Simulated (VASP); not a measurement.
# LiBH4 (I-43m) in VASP: further runs, part 2 of 2

VASP 6.6.1. Earlier steps stand in the parts before.

**3. Relaxation of cell and atoms, PBE**

This run uses another cell than the first one, of 10.67 Å³/atom, 0.740 times its volume.

Contents of INCAR:

```
ALGO     = Normal         # electronic algorithm
EDIFF    = 1E-6           # SCF threshold, eV
EDIFFG   = -0.04          # ionic threshold
ENCUT    = 600            # plane-wave cutoff, eV
GGA      = PE             # functional
IBRION   = 2              # ionic algorithm
ISIF     = 3              # what is computed and relaxed
ISMEAR   = 0              # smearing method
LASPH    = T              # aspherical terms in the spheres
LCHARG   = F              # write CHGCAR
LREAL    = Auto         
LWAVE    = F              # write WAVECAR
NELM     = 100            # most SCF steps
NSW      = 90             # ionic steps
PREC     = Accurate       # precision mode
SIGMA    = 0.1            # smearing width, eV
```

Contents of KPOINTS:

```
k-points
0
Gamma
  4 4 4
```

Contents of POSCAR:

```
LiBH4
1.0
   -4.0009555800      4.0009555800      4.0009555800
    4.0009555800     -4.0009555800      4.0009555800
    4.0009555800      4.0009555800     -4.0009555800
Li B H
4 4 16
Direct
    0.3253069500      0.0000000000      0.0000000000
    0.6746930500      0.6746930500      0.6746930500
    0.0000000000      0.3253069500      0.0000000000
    0.0000000000      0.0000000000      0.3253069500
    0.0000000000      0.6746930500      0.0000000000
    0.3253069500      0.3253069500      0.3253069500
    0.6746930500      0.0000000000      0.0000000000
    0.0000000000      0.0000000000      0.6746930500
    0.1302223100      0.8376232200      0.0000000000
    0.2925990900      0.1623767800      0.1623767800
    0.4716562000      0.0000000000      0.0000000000
    0.1302223100      0.0000000000      0.8376232200
    0.8697776900      0.7074009100      0.8697776900
    0.5283438000      0.5283438000      0.5283438000
    0.7074009100      0.8697776900      0.8697776900
    0.8697776900      0.8697776900      0.7074009100
    0.0000000000      0.4716562000      0.0000000000
    0.1623767800      0.2925990900      0.1623767800
    0.8376232200      0.1302223100      0.0000000000
    0.0000000000      0.1302223100      0.8376232200
    0.0000000000      0.8376232200      0.1302223100
    0.1623767800      0.1623767800      0.2925990900
    0.8376232200      0.0000000000      0.1302223100
    0.0000000000      0.0000000000      0.4716562000
```

Potentials or basis: VASP PAW PBE potentials, release 64 (Li_sv, B, H).

Command:

```console
$ cat potpaw_PBE.64/Li_sv/POTCAR potpaw_PBE.64/B/POTCAR potpaw_PBE.64/H/POTCAR > POTCAR
$ mpirun -np 1 vasp_std > vasp.out
```

OUTCAR:

```text
EDIFF = 1E-6
   EDIFFG = -0.04
   ENCUT = 600
   GGA = PE
   IBRION = 2
   ISIF = 3
   ISMEAR = 0
   LASPH = T
   LREAL = Auto
   NELM = 100
   NSW = 90
   PREC = Accurate

 ion  position               nearest neighbor table
   1  0.325  0.000  0.000-  11 1.01  10 1.44   9 1.44  12 1.44
   2  0.675  0.675  0.675-  14 1.01  13 1.44  15 1.44  16 1.44
   3  0.000  0.325  0.000-  17 1.01  18 1.44  19 1.44  20 1.44
   4  0.000  0.000  0.325-  24 1.01  22 1.44  23 1.44  21 1.44
   5  0.000  0.675  0.000-   9 1.19  13 1.19  21 1.19  17 1.41
   6  0.325  0.325  0.325-  10 1.19  18 1.19  22 1.19  14 1.41
   7  0.675  0.000  0.000-  15 1.19  19 1.19  23 1.19  11 1.41
   8  0.000  0.000  0.675-  12 1.19  16 1.19  20 1.19  24 1.41
   9  0.130  0.838  0.000-   5 1.19   1 1.44
  10  0.293  0.162  0.162-   6 1.19   1 1.44
  11  0.472  0.000  0.000-   1 1.01   7 1.41
  12  0.130  0.000  0.838-   8 1.19   1 1.44
  13  0.870  0.707  0.870-   5 1.19   2 1.44
  14  0.528  0.528  0.528-   2 1.01   6 1.41
[... 8 lines left out ...]
  23  0.838  0.000  0.130-   7 1.19   4 1.44
  24  0.000  0.000  0.472-   4 1.01   8 1.41

  LATTYP: Found a body centered cubic cell.
 ALAT       =     8.0019111600

  Lattice vectors:

 A1 = (  -4.0009555800,   4.0009555800,   4.0009555800)
 A2 = (   4.0009555800,  -4.0009555800,   4.0009555800)
 A3 = (   4.0009555800,   4.0009555800,  -4.0009555800)
[... 371 lines left out ...]
  free  energy   TOTEN  =       -83.2009573058 eV

  energy  without entropy=      -83.2009573058  energy(sigma->0) =      -83.20095731

[... ionic steps 4 to 36 ...]

--------------------------------------- Ionic step       37  -------------------------------------------

 number of electron      40.0000011 magnetization

------------------------ aborting loop because EDIFF is reached ----------------------------------------
[... 111 lines left out ...]
--------------------------------------- Ionic step       39  -------------------------------------------

 number of electron      40.0000002 magnetization

 Free energy of the ion-electron system (eV)
  ---------------------------------------------------
  ext. energy  EPLUGINS =         0.00000000
  ---------------------------------------------------
  free energy    TOTEN  =       -94.84069948 eV

  energy without entropy =      -94.84069948  energy(sigma->0) =      -94.84069948

 E-fermi :  -4.8809     XC(G=0):  -5.3391

 val. band max:       -5.4146244222   @ k =   0.0000   0.0000   0.0000
 cond. band min:       0.7774677002   @ k =   0.5000   0.5000   0.5000
 fundamental gap:      6.1920921225
 Fermi energy:        -4.8809113068

 k-point     1 :       0.0000    0.0000    0.0000
  band No.  band energies     occupation
      1     -48.4182      2.00000
      2     -48.4171      2.00000
      3     -48.4171      2.00000
      4     -48.4171      2.00000
      5     -11.1721      2.00000
      6     -10.7356      2.00000
[... 269 lines left out ...]
     31       3.6252      0.00000
     32       3.6252      0.00000
 [bands above 32 left out]

------------------------ aborting loop because EDIFF is reached ----------------------------------------

  FORCE on cell =-STRESS in cart. coord.  units (eV):
  Direction    XX          YY          ZZ          XY          YZ          ZX
  --------------------------------------------------------------------------------------
  -------------------------------------------------------------------------------------
  Total       -0.1995503     -0.1995503     -0.1995503      0.0000000      0.0000000     -0.0000000
  in kB       -0.8971776     -0.8971776     -0.8971776      0.0000000      0.0000000     -0.0000000
  external PRESSURE =      -0.8971776 kB  Pullay stress =       0.0000000 kB
[... 39 lines left out ...]
  FREE ENERGIE OF THE ION-ELECTRON SYSTEM (eV)
  ---------------------------------------------------
  free  energy   TOTEN  =       -94.8406994768 eV

  energy  without entropy=      -94.8406994768  energy(sigma->0) =      -94.84069948

 reached required accuracy - stopping structural energy minimisation
```

OSZICAR:

```text
N       E                     dE             d eps       ncg     rms          rms(c)
DAV:   1     0.233281205971E+03    0.23328E+03   -0.17312E+04   528   0.119E+03
DAV:   2    -0.461350155661E+02   -0.27942E+03   -0.26651E+03   633   0.279E+02
DAV:   3    -0.768660667779E+02   -0.30731E+02   -0.30518E+02   773   0.802E+01
DAV:   4    -0.844382715927E+02   -0.75722E+01   -0.74927E+01  1024   0.309E+01
[... 368 lines left out ...]
       N       E                     dE             d eps       ncg     rms          rms(c)
DAV:   1    -0.948406454862E+02   -0.97475E-03   -0.56348E-02   528   0.139E+00    0.536E-02
DAV:   2    -0.948407060144E+02   -0.60528E-04   -0.10631E-03   717   0.160E-01    0.396E-02
DAV:   3    -0.948406987649E+02    0.72495E-05   -0.88095E-05   733   0.458E-02    0.123E-02
DAV:   4    -0.948406994768E+02   -0.71185E-06   -0.98620E-06   837   0.134E-02
  39 F= -.94840699E+02 E0= -.94840699E+02  d E =-.102886E-02
```

CONTCAR:

```text
LiBH4
   1.00000000000000
    -4.4662347077859197    4.4662347077859197    4.4662347077859197
     4.4662347077859197   -4.4662347077859197    4.4662347077859197
     4.4662347077859197    4.4662347077859197   -4.4662347077859197
  Li              B               H
     4     4    16
Direct
     0.2785706930937822    0.0000000000000000    0.0000000000000000
     0.7214293069062176    0.7214293069062176    0.7214293069062176
     0.0000000000000000    0.2785706930937822    0.0000000000000000
     0.0000000000000000    0.0000000000000000    0.2785706930937822
     0.0000000000000000    0.6668005291590978    0.0000000000000000
     0.3331994708409017    0.3331994708409017    0.3331994708409016
[... 16 lines left out ...]
     0.7607113870919452    0.0000000000000000    0.1620564626492757
     0.0000000000000000    0.0000000000000000    0.5097198402290898

  0.00000000E+00  0.00000000E+00  0.00000000E+00
  0.00000000E+00  0.00000000E+00  0.00000000E+00
  0.00000000E+00  0.00000000E+00  0.00000000E+00
  0.00000000E+00  0.00000000E+00  0.00000000E+00
  0.00000000E+00  0.00000000E+00  0.00000000E+00
  0.00000000E+00  0.00000000E+00  0.00000000E+00
[... 16 lines left out ...]
  0.00000000E+00  0.00000000E+00  0.00000000E+00
  0.00000000E+00  0.00000000E+00  0.00000000E+00
```

Wall time 31 min (1 thread of Intel Xeon 6975P-C (Granite Rapids), shared host); peak memory 0.47 GiB.

Results:

* Free energy: -94.8407 eV
* Relaxed volume: 14.85 Å³/atom
* Relaxed cell: a = 7.736 Å, b = 7.736 Å, c = 7.736 Å, α = 109.47°, β = 109.47°, γ = 109.47°
* Space group after relaxing (to 0.05 Å): I-43m (No. 217)
* Energy gained by relaxing: 880.9 meV/atom
* Ionic steps: 39
* Pressure after relaxing: -0.1 GPa
* Largest force after relaxing: 0.032 eV/Å
* Band gap on the k mesh: 6.19 eV, indirect (least direct gap 6.37 eV)

Forces on the atoms (eV/Å):
```
Li  -0.009  0.009  0.009
Li  -0.009 -0.009 -0.009
Li   0.009 -0.009  0.009
Li   0.009  0.009 -0.009
B   -0.011  0.011 -0.011
B    0.011  0.011  0.011
B    0.011 -0.011 -0.011
B   -0.011 -0.011  0.011
H    0.015 -0.015 -0.025
H    0.025 -0.015 -0.015
H    0.010 -0.010 -0.010
H    0.015 -0.025 -0.015
H    0.015  0.025  0.015
H    0.010  0.010  0.010
H    0.025  0.015  0.015
H    0.015  0.015  0.025
H   -0.010  0.010 -0.010
H   -0.015  0.025 -0.015
H   -0.015  0.015 -0.025
H   -0.025  0.015 -0.015
H   -0.025 -0.015  0.015
H   -0.015 -0.015  0.025
H   -0.015 -0.025  0.015
H   -0.010 -0.010  0.010
```

The path:
```
step  energy change (eV)  largest force (eV/Å)  pressure (GPa)  volume (Å³)
   1              0.0000               13.2458           13.70       256.18
   2              9.8841               39.5011           26.54       291.54
   3             -9.5014                6.3012           12.07       272.42
   4             -9.5699                5.5348           11.78       271.32
   5            -14.7965                4.8342           12.18       311.76
   6            -14.8187                4.4804           12.11       309.54
   7            -18.9167                1.8495            5.12       350.40
   8            -20.0866                0.7360            0.61       388.48
   9            -20.0889                0.7062            0.41       390.49
  10            -20.1813                0.4636            0.51       392.15
  11            -20.3087                1.0287            0.87       397.16
  12            -20.3792                0.7720            0.67       399.81
  13            -20.4799                0.5097            0.15       407.84
  14            -20.4815                0.5881            0.09       408.96
  15            -20.5236                0.3207           -0.27       411.78
  16            -20.5400                0.1812           -0.66       414.93
  17            -20.5621                0.1896           -0.57       413.59
  18            -20.6145                0.3167           -0.30       409.60
  19            -20.6520                0.8848            0.29       401.70
  20            -20.6592                0.8704            0.30       401.30
  21            -20.6802                0.8270            0.33       400.11
  22            -20.7181                0.7408            0.39       397.72
  23            -20.7792                0.5699            0.50       392.99
  24            -20.8403                0.5246            0.71       383.62
  25            -20.8928                0.4101            0.40       383.13
  26            -20.9633                0.4086           -0.52       381.65
  27            -20.9636                0.4075           -0.59       381.54
  28            -20.9866                0.3718           -0.55       379.91
  29            -21.0332                0.3911           -0.44       375.04
  30            -21.0225                1.1240           -0.15       365.42
  31            -21.0459                0.6787           -0.32       371.00
  32            -21.0615                0.6066           -0.29       369.82
  33            -21.0988                0.3896           -0.20       366.29
  34            -21.1343                0.1463            0.00       359.30
  35            -21.1352                0.1067            0.05       357.99
  36            -21.1369                0.0848            0.01       357.78
  37            -21.1399                0.0745           -0.09       357.13
  38            -21.1401                0.0665           -0.14       356.86
  39            -21.1412                0.0324           -0.09       356.36
```

Final structure:
```cif
data_structure
_symmetry_space_group_name_H-M 'P 1'
_symmetry_Int_Tables_number 1
_cell_length_a 7.7357
_cell_length_b 7.7357
_cell_length_c 7.7357
_cell_angle_alpha 109.471
_cell_angle_beta 109.471
_cell_angle_gamma 109.471
_cell_volume 356.36
loop_
_atom_site_label
_atom_site_type_symbol
_atom_site_fract_x
_atom_site_fract_y
_atom_site_fract_z
_atom_site_occupancy
Li1 Li 0.27857 0.00000 0.00000 1
Li2 Li 0.72143 0.72143 0.72143 1
Li3 Li 0.00000 0.27857 0.00000 1
Li4 Li 0.00000 0.00000 0.27857 1
B1 B 0.00000 0.66680 0.00000 1
B2 B 0.33320 0.33320 0.33320 1
B3 B 0.66680 0.00000 0.00000 1
B4 B 0.00000 0.00000 0.66680 1
H1 H 0.16206 0.76071 0.00000 1
H2 H 0.40135 0.23929 0.23929 1
H3 H 0.50972 0.00000 0.00000 1
H4 H 0.16206 0.00000 0.76071 1
H5 H 0.83794 0.59865 0.83794 1
H6 H 0.49028 0.49028 0.49028 1
H7 H 0.59865 0.83794 0.83794 1
H8 H 0.83794 0.83794 0.59865 1
H9 H 0.00000 0.50972 0.00000 1
H10 H 0.23929 0.40135 0.23929 1
H11 H 0.76071 0.16206 0.00000 1
H12 H 0.00000 0.16206 0.76071 1
H13 H 0.00000 0.76071 0.16206 1
H14 H 0.23929 0.23929 0.40135 1
H15 H 0.76071 0.00000 0.16206 1
H16 H 0.00000 0.00000 0.50972 1
```

Levels at points of the mesh, in eV from the valence-band top:
```
           k point  band 17  band 18  band 19  band 20  band 21  band 22  band 23  band 24
(0.00, 0.00, 0.00)    -0.53     0.00     0.00     0.00     6.57     7.31     8.07     8.07
(0.50, 0.00, 0.00)    -0.44    -0.19    -0.18    -0.06     6.60     7.17     7.46     7.72
(0.50, 0.50, 0.50)    -0.37    -0.17    -0.17    -0.17     6.19     7.95     7.95     8.08
```

Caveat: the cutoff is under 1.25 times the usual one of these potentials, so pressure, stress and relaxed cells hold a basis-set (Pulay) error; the volume moved by over 15 % at a fixed basis, so the end points are rough. A hybrid or GW would open this gap; PBE tends to underestimate it.
